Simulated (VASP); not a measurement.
# ZrIn3 (I4/mmm) in VASP: a series of runs

The runs below take ZrIn3 through single point, with PBE.

Program: VASP 6.6.1. These are calculated values, not measurements. Logs are shortened: lines on timing, memory, paths and dates and some standing lists are left out, and cuts for length are marked.

**1. Starting point**

Symmetry: I4/mmm, No. 139, tetragonal system. Conventional cell: a = 4.263 Å, b = 4.263 Å, c = 9.870 Å, α = 90.00°, β = 90.00°, γ = 90.00°. In (site symmetry 4/mmm) is surrounded by 4 Zr at 3.01 Å and 8 In at 3.26 Å. In (site symmetry -4m2) is surrounded by 8 In at 3.01 to 3.26 Å and 4 Zr at 3.26 Å. Zr (site symmetry 4/mmm) is surrounded by 12 In at 3.01 to 3.26 Å.

The cell comes from a database or a generator and needn't be the stable form of this composition.

**2. Single point, PBE**

Input file INCAR:

```
ADDGRID = False
ALGO = Normal
EDIFF = 1E-6
ENCUT = 350
GGA = PE
ISIF = 2
ISMEAR = 1
LASPH = True
LCHARG = False
LREAL = False
LWAVE = False
NELM = 100
PREC = Accurate
SIGMA = 0.2
```

Input file KPOINTS:

```
k-points
0
Gamma
  6 6 6
```

Input file POSCAR:

```
ZrIn3
1.0
   -2.1315156524      2.1315156524      4.9351089077
    2.1315156524     -2.1315156524      4.9351089077
    2.1315156524      2.1315156524     -4.9351089077
In Zr
3 1
Direct
    0.5000000000      0.5000000000      0.0000000000
    0.7500000000      0.2500000000      0.5000000000
    0.2500000000      0.7500000000      0.5000000000
    0.0000000000      0.0000000000      0.0000000000
```

Potentials or basis: VASP PAW PBE potentials, release 64 (In, Zr_sv).

Launch:

```console
$ cat potpaw_PBE.64/In/POTCAR potpaw_PBE.64/Zr_sv/POTCAR > POTCAR
$ mpirun -np 1 vasp_std > vasp.out
```

OUTCAR:

```text
EDIFF = 1E-6
   ENCUT = 350
   GGA = PE
   ISIF = 2
   ISMEAR = 1
   LASPH = True
   LREAL = False
   NELM = 100
   PREC = Accurate

 Found     30 irreducible k-points:

 Following reciprocal coordinates:
            Coordinates               Weight
  0.000000  0.000000  0.000000      1.000000
  0.166667  0.000000 -0.000000      8.000000
  0.333333  0.000000 -0.000000      8.000000
  0.500000  0.000000  0.000000      4.000000
  0.166667  0.166667  0.000000      8.000000
  0.333333  0.166667  0.000000     16.000000
   k-points           NKPTS =     30   k-points in BZ     NKDIM =     30   number of bands    NBANDS=     14
   number of dos      NEDOS =    301   number of ions     NIONS =      4
   total plane-waves  NPLWV =  46656
   dimension x,y,z NGX =    36 NGY =   36 NGZ =   36
   dimension x,y,z NGXF=    72 NGYF=   72 NGZF=   72
   ions per type =               3   1
   NGX,Y,Z   is equivalent  to a cutoff of  10.35, 10.35, 10.35 a.u.
   NGXF,Y,Z  is equivalent  to a cutoff of  20.70, 20.70, 20.70 a.u.
 SYSTEM =  unknown system
   PREC   = accura    normal or accurate (medium, high low for compatibility)
   ISTART =      0    job   : 0-new  1-cont  2-samecut
   ICHARG =      2    charge: 1-file 2-atom 10-const
   ISPIN  =      1    spin polarized calculation?
   LNONCOLLINEAR =      F non collinear calculations
   LSORBIT =      F    spin-orbit coupling
   LASPH  =      T    aspherical Exc in radial PAW
   ENCUT  =  350.0 eV  25.72 Ry    5.07 a.u.   8.82  8.82  8.82*2*pi/ulx,y,z
   NELM   =    100;   NELMIN=  2; NELMDL= -5     # of ELM steps
   EDIFF  = 0.1E-05   stopping-criterion for ELM
   LREAL  =      F    real-space projection
   EDIFFG = 0.1E-04   stopping-criterion for IOM
   NSW    =      0    number of steps for IOM
   IBRION =     -1    ionic relax: 0-MD 1-quasi-New 2-CG
   NFREE  =      0    steps in history (QN), initial steepest desc. (CG)
   ISIF   =      2    stress and relaxation
   ISYM   =      2    0-nonsym 1-usesym 2-fastsym
   POTIM  = 0.5000    time-step for ionic-motion
   TEBEG  =    0.0;   TEEND  =   0.0 temperature during run
   PSTRESS=    0.0 pullay stress
   NELECT =      21.0000    total number of electrons
   NUPDOWN=      -1.0000    fix difference up-down
   EMIN   =  10.00;   EMAX   =-10.00  energy-range for DOS
   EFERMI =   0.00;   METHOD = LEGACY
   ISMEAR =     1;   SIGMA  =   0.20  broadening in eV -4-tet -1-fermi 0-gaus
   EFERMI_NEDOS =   21; number of points for ismear=-14 and -15
   IALGO  =     38    algorithm
   IMIX   =      4    mixing-type and parameters
     AMIX     =   0.40;   BMIX     =  1.00
     AMIX_MAG =   1.60;   BMIX_MAG =  1.00
  volume/ion in A,a.u.               =      22.42       151.31
  Fermi-wavevector in a.u.,A,eV,Ry     =   1.009028  1.906787 13.852609  1.018138
  Thomas-Fermi vector in A             =   2.141931
   LORBIT       =      0    0 simple, 1 ext, 2 COOP (PROOUT), +10 PAW based schemes
   GGA     = PE    functional components
   LHFCALC =     F    Hartree Fock is set to
   AEXX    =    0.0000 exact exchange contribution
   IVDW    =     0    specifies the selected vdW correction
   LEPSILON=     F    determine dielectric tensor
   LRPA    =     F    only Hartree local field effects (RPA)
 non-spin polarized calculation
 Methfessel and Paxton  Order N= 1 SIGMA  =   0.20
  energy-cutoff  :      350.00
  volume of cell :       89.69
 maximum number of plane-waves:      1356
   NGX = 17   NGY = 17   NGZ = 17

 number of electron      20.9999999 magnetization

 Free energy of the ion-electron system (eV)
  ---------------------------------------------------
  ext. energy  EPLUGINS =         0.00000000
  ---------------------------------------------------
  free energy    TOTEN  =       -17.06269443 eV

  energy without entropy =      -17.06915975  energy(sigma->0) =      -17.06484954

 E-fermi :   6.9490     XC(G=0): -10.6536

 val. band max:        6.9445716358   @ k =  -0.3333  -0.3333   0.1667
 cond. band min:       7.0594928315   @ k =   0.3333   0.0000  -0.0000
 fundamental gap:      0.1149211957
 Fermi energy:         6.9489585428

 k-point     1 :       0.0000    0.0000    0.0000
  band No.  band energies     occupation
      1     -42.0678      2.00000
      2     -20.1455      2.00000
      3     -20.1455      2.00000
      4     -20.0591      2.00000
      5      -2.6170      2.00000
      6       3.3253      2.00000
      7       4.4400      2.00000
      8       5.8280      2.00000
      9       5.8280      2.00000
     10       5.8561      2.00000
     11       7.1009      0.04202
     12       8.4046     -0.00000
     13       8.9546     -0.00000
     14       8.9546     -0.00000

 k-point     2 :       0.1667    0.0000   -0.0000
  band No.  band energies     occupation
      1     -42.0676      2.00000
      2     -20.1532      2.00000
      3     -20.1412      2.00000
      4     -20.0584      2.00000
      5      -2.3086      2.00000
      6       2.9553      2.00000
      7       4.1915      2.00000
      8       5.0743      2.00000
      9       5.6925      2.00000
     10       6.0458      2.00000
     11       7.2837     -0.03941
     12       8.1317     -0.00000
     13       8.7172     -0.00000
     14       9.5350     -0.00000
[... 37 lines left out ...]
      1     -42.0673      2.00000
      2     -20.1533      2.00000
      3     -20.1471      2.00000
      4     -20.0580      2.00000
      5      -1.9127      2.00000
      6       2.3599      2.00000
      7       3.8653      2.00000
      8       5.1704      2.00000
      9       5.6173      2.00000
     10       5.7873      2.00000
     11       6.7291      2.06518
     12       9.0409     -0.00000
     13       9.0935     -0.00000
     14       9.2903     -0.00000

 k-point     6 :       0.3333    0.1667    0.0000
  band No.  band energies     occupation
      1     -42.0666      2.00000
      2     -20.1681      2.00000
      3     -20.1433      2.00000
      4     -20.0563      2.00000
      5      -0.9481      2.00000
      6       1.6279      2.00000
      7       2.8208      2.00000
      8       4.6975      2.00000
      9       5.3736      2.00000
     10       6.4506      2.00240
     11       6.7104      2.07059
     12       8.5708     -0.00000
     13       8.7608     -0.00000
     14       9.2933     -0.00000

 [... further k-points ...]

------------------------ aborting loop because EDIFF is reached ----------------------------------------

  FORCE on cell =-STRESS in cart. coord.  units (eV):
  Direction    XX          YY          ZZ          XY          YZ          ZX
  --------------------------------------------------------------------------------------
  -------------------------------------------------------------------------------------
  Total        1.0242715      1.0242715      0.9296901      0.0000000      0.0000000     -0.0000000
  in kB       18.2975055     18.2975055     16.6079102      0.0000000      0.0000000     -0.0000000
  external PRESSURE =      17.7343070 kB  Pullay stress =       0.0000000 kB

 VOLUME and BASIS-vectors are now :
 -----------------------------------------------------------------------------
  energy-cutoff  :      350.00
  volume of cell :       89.69
      direct lattice vectors                 reciprocal lattice vectors
    -2.131515652  2.131515652  4.935108908     0.000000000  0.234574867  0.101314887
     2.131515652 -2.131515652  4.935108908     0.234574867  0.000000000  0.101314887
     2.131515652  2.131515652 -4.935108908     0.234574867  0.234574867  0.000000000

 POSITION                                       TOTAL-FORCE (eV/Angst)
 -----------------------------------------------------------------------------------
      0.00000      0.00000      4.93511        -0.000000      0.000000      0.000000
      0.00000      2.13152      2.46755        -0.000000     -0.000000      0.000000
      2.13152      0.00000      2.46755         0.000000      0.000000     -0.000000
      0.00000      0.00000      0.00000        -0.000000      0.000000      0.000000
 -----------------------------------------------------------------------------------
    total drift:                               -0.000000      0.000000      0.000000

  FREE ENERGIE OF THE ION-ELECTRON SYSTEM (eV)
  ---------------------------------------------------
  free  energy   TOTEN  =       -17.0626944341 eV

  energy  without entropy=      -17.0691597464  energy(sigma->0) =      -17.06484954
```

OSZICAR:

```text
N       E                     dE             d eps       ncg     rms          rms(c)
DAV:   1     0.917843266998E+02    0.91784E+02   -0.74306E+03   896   0.939E+02
DAV:   2    -0.121197146524E+02   -0.10390E+03   -0.10222E+03  1074   0.230E+02
DAV:   3    -0.176333101177E+02   -0.55136E+01   -0.53269E+01  1434   0.431E+01
DAV:   4    -0.178303391148E+02   -0.19703E+00   -0.19695E+00  1166   0.710E+00
DAV:   5    -0.178325185299E+02   -0.21794E-02   -0.21794E-02  1296   0.836E-01    0.112E+01
DAV:   6    -0.171937333982E+02    0.63879E+00   -0.30851E+00  1076   0.941E+00    0.484E+00
DAV:   7    -0.171013063499E+02    0.92427E-01   -0.16931E-01  1058   0.231E+00    0.231E+00
DAV:   8    -0.170636532973E+02    0.37653E-01   -0.45076E-02  1014   0.137E+00    0.392E-01
DAV:   9    -0.170629285201E+02    0.72478E-03   -0.55074E-03  1242   0.430E-01    0.180E-01
DAV:  10    -0.170626999140E+02    0.22861E-03   -0.11348E-03  1104   0.216E-01    0.712E-02
DAV:  11    -0.170626946789E+02    0.52351E-05   -0.64324E-05  1044   0.536E-02    0.229E-02
DAV:  12    -0.170626944341E+02    0.24473E-06   -0.82094E-06  1166   0.197E-02
   1 F= -.17062694E+02 E0= -.17064850E+02  d E =0.646531E-02
```

stdout:

```text
POSCAR found type information on POSCAR InZr
 POSCAR found :  2 types and       4 ions
 scaLAPACK will be used
 LDA part: xc-table for (Slater+PW92), standard interpolation
 POSCAR, INCAR and KPOINTS ok, starting setup
 FFT: planning ... GRIDC
 FFT: planning ... GRID_SOFT
 FFT: planning ... GRID
 WAVECAR not read
 entering main loop
```

It took 21 s on 1 thread of Intel Xeon 6975P-C (Granite Rapids), shared host; peak memory 0.21 GiB.

These settings aren't checked as converged: the numbers below hold their error.

Results:

```yaml
Free_energy: -17.0627 eV
Pressure: 1.8 GPa
Band_gap_on_the_k_mesh: none (metal or under the smearing width)
```

**3. Single point, PBE**

Edit INCAR of step 2 so:

```diff
@@ -3,3 +3,3 @@
 EDIFF = 1E-6
-ENCUT = 350
+ENCUT = 200
 GGA = PE
```

Input file KPOINTS:

```
k-points
0
Gamma
  8 8 8
```

POSCAR is that of step 2.

Potentials or basis: VASP PAW PBE potentials, release 64 (In, Zr_sv).

Launch:

```console
$ cat potpaw_PBE.64/In/POTCAR potpaw_PBE.64/Zr_sv/POTCAR > POTCAR
$ mpirun -np 1 vasp_std > vasp.out
```

Run time: 15 s. Hardware: 1 thread of Intel Xeon 6975P-C (Granite Rapids), shared host; peak memory 0.16 GiB.

The run converged, but a check on its numbers failed (symmetry, net force, bounds or a known fault of this set-up), so they aren't taken as properties of the crystal.

Caveat: the cutoff lies under the usual one of these potentials, so the numbers hold a large basis-set error.

**4. Single point, PBE**

Edit INCAR of step 3 so:

```diff
@@ -3,3 +3,3 @@
 EDIFF = 1E-6
-ENCUT = 200
+ENCUT = 400
 GGA = PE
```

Input file KPOINTS:

```
k-points
0
Gamma
  6 6 6
```

POSCAR is that of step 3.

Launch:

```console
$ cat potpaw_PBE.64/In/POTCAR potpaw_PBE.64/Zr_sv/POTCAR > POTCAR
$ mpirun -np 1 vasp_std > vasp.out
```

It took 21 s on 1 thread of Intel Xeon 6975P-C (Granite Rapids), shared host; peak memory 0.25 GiB.

The run converged, but some of its settings lie outside the range that counts as converged, so its numbers aren't taken as properties of the crystal.

What came out:

```yaml
Free_energy: -17.0626 eV
Pressure: 1.9 GPa
Band_gap_on_the_k_mesh: none (metal or under the smearing width)
```

**5. Single point, PBE**

Edit INCAR of step 4 so:

```diff
@@ -3,3 +3,3 @@
 EDIFF = 1E-6
-ENCUT = 400
+ENCUT = 600
 GGA = PE
```

Input file KPOINTS:

```
k-points
0
Gamma
  5 5 5
```

POSCAR is that of step 4.

Launch:

```console
$ cat potpaw_PBE.64/In/POTCAR potpaw_PBE.64/Zr_sv/POTCAR > POTCAR
$ mpirun -np 1 vasp_std > vasp.out
```

It took 26 s on 1 thread of Intel Xeon 6975P-C (Granite Rapids), shared host; peak memory 0.32 GiB.

The run converged, but some of its settings lie outside the range that counts as converged, so its numbers aren't taken as properties of the crystal.

What came out:

| Property | Result |
| --- | --- |
| Free energy | -17.0513 eV |
| Pressure | 2.0 GPa |
| Band gap on the k mesh | none (metal or under the smearing width) |

Caveat: the k mesh is coarse (spacing up to 0.42 Å⁻¹), so the values aren't converged.

**6. Single point, PBE**

Edit INCAR of step 5 so:

```diff
@@ -3,3 +3,3 @@
 EDIFF = 1E-6
-ENCUT = 600
+ENCUT = 250
 GGA = PE
```

Input file KPOINTS:

```
k-points
0
Gamma
  8 8 8
```

POSCAR is that of step 5.

Potentials or basis: VASP PAW PBE potentials, release 64 (In, Zr_sv).

Launch:

```console
$ cat potpaw_PBE.64/In/POTCAR potpaw_PBE.64/Zr_sv/POTCAR > POTCAR
$ mpirun -np 1 vasp_std > vasp.out
```

It took 18 s on 1 thread of Intel Xeon 6975P-C (Granite Rapids), shared host; peak memory 0.18 GiB.

The run converged, but some of its settings lie outside the range that counts as converged, so its numbers aren't taken as properties of the crystal.

Results:

- Free energy: -17.0613 eV
- Band gap on the k mesh: none (metal or under the smearing width)

Caveat: the cutoff is under 1.25 times the usual one of these potentials, so pressure, stress and relaxed cells hold a basis-set (Pulay) error.

**7. The reference run**

An earlier run on the cell as given: functional PBE; potentials or basis VASP PAW PBE potentials, release 64 (In_d, Zr_sv); cutoff 520 eV; k mesh 9 × 9 × 9; occupations fermi-dirac, width 0.05 eV; no spin polarisation.

- Pressure: 1.6 GPa
- Band gap on the k mesh: none (metal or under the smearing width)
